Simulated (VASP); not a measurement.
# FeCuNi (P3m1) in VASP: reference runs, part 2 of 2

VASP 6.6.1.

## Step 3: Single point, PBE, collinear spin, ferromagnetic start (atoms moved at random, drawn with an rms of 0.05 Å)

File INCAR:

```
ALGO = Normal
EDIFF = 1E-7
ENCUT = 520
GGA = PE
ISIF = 2
ISMEAR = -1
ISPIN = 2
LASPH = True
LCHARG = False
LMAXMIX = 4
LORBIT = 11
LREAL = False
LWAVE = False
MAGMOM = 0.6 1 3
NBANDS = 26
NELM = 100
PREC = Accurate
SIGMA = 0.05
```

File KPOINTS:

```
k-points
0
Gamma
  12 12 5
```

File POSCAR:

```
FeCuNi
1.0
    2.4729181650      0.0000000000      0.0000000000
   -1.2364590825      2.1416099524      0.0000000000
    0.0000000000      0.0000000000      6.1756180000
Cu Ni Fe
1 1 1
Direct
    0.3388130000      0.6787490000      1.0078360000
    0.6848740000      0.3489130000      0.6602700000
   -0.0143540000     -0.0044500000      0.3372060000
```

Potentials or basis: VASP PAW PBE potentials, release 64 (Cu, Ni, Fe).

Started as:

```sh
$ cat potpaw_PBE.64/Cu/POTCAR potpaw_PBE.64/Ni/POTCAR potpaw_PBE.64/Fe/POTCAR > POTCAR
$ mpirun -np 1 vasp_std > vasp.out
```

OUTCAR:

```text
EDIFF = 1E-7
   ENCUT = 520
   GGA = PE
   ISIF = 2
   ISMEAR = -1
   ISPIN = 2
   LASPH = True
   LORBIT = 11
   LREAL = False
   NELM = 100
   PREC = Accurate

 ion  position               nearest neighbor table
   1  0.339  0.679  0.008-   3 2.46   3 2.49   3 2.51   2 2.56   2 2.58   2 2.59
   2  0.685  0.349  0.660-   3 2.43   3 2.44   3 2.49   1 2.56   1 2.58   1 2.59
   3  0.986  0.996  0.337-   2 2.43   2 2.44   1 2.46   1 2.49   2 2.49   1 2.51

  LATTYP: Found a hexagonal cell.
 ALAT       =     2.4729181650
 C/A-ratio  =     2.4972997843

  Lattice vectors:

 A1 = (   2.4729181650,   0.0000000000,   0.0000000000)
 A2 = (  -1.2364590825,   2.1416099524,   0.0000000000)
 A3 = (   0.0000000000,   0.0000000000,   6.1756180000)

Analysis of symmetry for initial positions (statically):
=====================================================================
 Subroutine PRICEL returns:
 Original cell was already a primitive cell.

[... 1589 lines left out ...]

 [... further k-points ...]

------------------------ aborting loop because EDIFF is reached ----------------------------------------

  FORCE on cell =-STRESS in cart. coord.  units (eV):
  Direction    XX          YY          ZZ          XY          YZ          ZX
  --------------------------------------------------------------------------------------
  -------------------------------------------------------------------------------------
  Total        2.3751925      2.3687598      2.1135007     -0.0101859     -0.0140150     -0.0156916
  in kB      116.3533388    116.0382222    103.5338644     -0.4989777     -0.6865500     -0.7686809
  external PRESSURE =     111.9751418 kB  Pullay stress =       0.0000000 kB

 VOLUME and BASIS-vectors are now :
 -----------------------------------------------------------------------------
  energy-cutoff  :      520.00
  volume of cell :       32.71
      direct lattice vectors                 reciprocal lattice vectors
     2.472918165  0.000000000  0.000000000     0.404380547  0.233469218  0.000000000
    -1.236459082  2.141609952  0.000000000     0.000000000  0.466938435  0.000000000
     0.000000000  0.000000000  6.175618000     0.000000000  0.000000000  0.161927114

 POSITION                                       TOTAL-FORCE (eV/Angst)
 -----------------------------------------------------------------------------------
     -0.00139      1.45362      0.04839        -0.017808     -0.033518     -0.789279
      1.26222      0.74724      4.07758        -0.087309     -0.062106      0.331517
      1.20647      2.13208      2.08246         0.105117      0.095624      0.457762
 -----------------------------------------------------------------------------------
    total drift:                               -0.000010      0.000958     -0.000461

  FREE ENERGIE OF THE ION-ELECTRON SYSTEM (eV)
  ---------------------------------------------------
  free  energy   TOTEN  =       -17.2196124103 eV

  energy  without entropy=      -17.2022770997  energy(sigma->0) =      -17.21094476

 total charge

# of ion       s       p       d       tot
------------------------------------------
    1        0.487   0.458   9.164  10.108
    2        0.509   0.508   8.339   9.356
    3        0.500   0.549   6.273   7.323
--------------------------------------------------
tot          1.496   1.515  23.776  26.787

 magnetization (x)

# of ion       s       p       d       tot
------------------------------------------
    1       -0.011  -0.019   0.077   0.046
    2       -0.013  -0.025   0.643   0.605
    3       -0.003  -0.013   2.391   2.376
--------------------------------------------------
tot         -0.027  -0.057   3.111   3.027
```

stdout:

```text
POSCAR found type information on POSCAR CuNiFe
 POSCAR found :  3 types and       3 ions
 scaLAPACK will be used
 LDA part: xc-table for (Slater+PW92), standard interpolation
 POSCAR, INCAR and KPOINTS ok, starting setup
 FFT: planning ... GRIDC
 FFT: planning ... GRID_SOFT
 FFT: planning ... GRID
 WAVECAR not read
 entering main loop
```

Run time: 7.7 min. Hardware: 1 thread of Intel Xeon Platinum 8488C (Sapphire Rapids), shared host; peak memory 0.56 GiB.

What came out:

```
Free energy                                           : -17.2196 eV
Pressure                                              : 11.2 GPa
Largest force                                         : 0.790 eV/Å
Band gap on the k mesh                                : none (metal or under the smearing width)
Net moment                                            : 3.03 μB per cell
Site moments                                          : Cu +0.05; Ni +0.60; Fe +2.38 μB
Valence electrons inside the program's atomic spheres : Cu 10.11; Ni 9.36; Fe 7.32
```

Forces in eV/Å, atoms in the order of the input:
```
Cu  -0.018 -0.034 -0.789
Ni  -0.087 -0.062  0.332
Fe   0.105  0.096  0.458
```
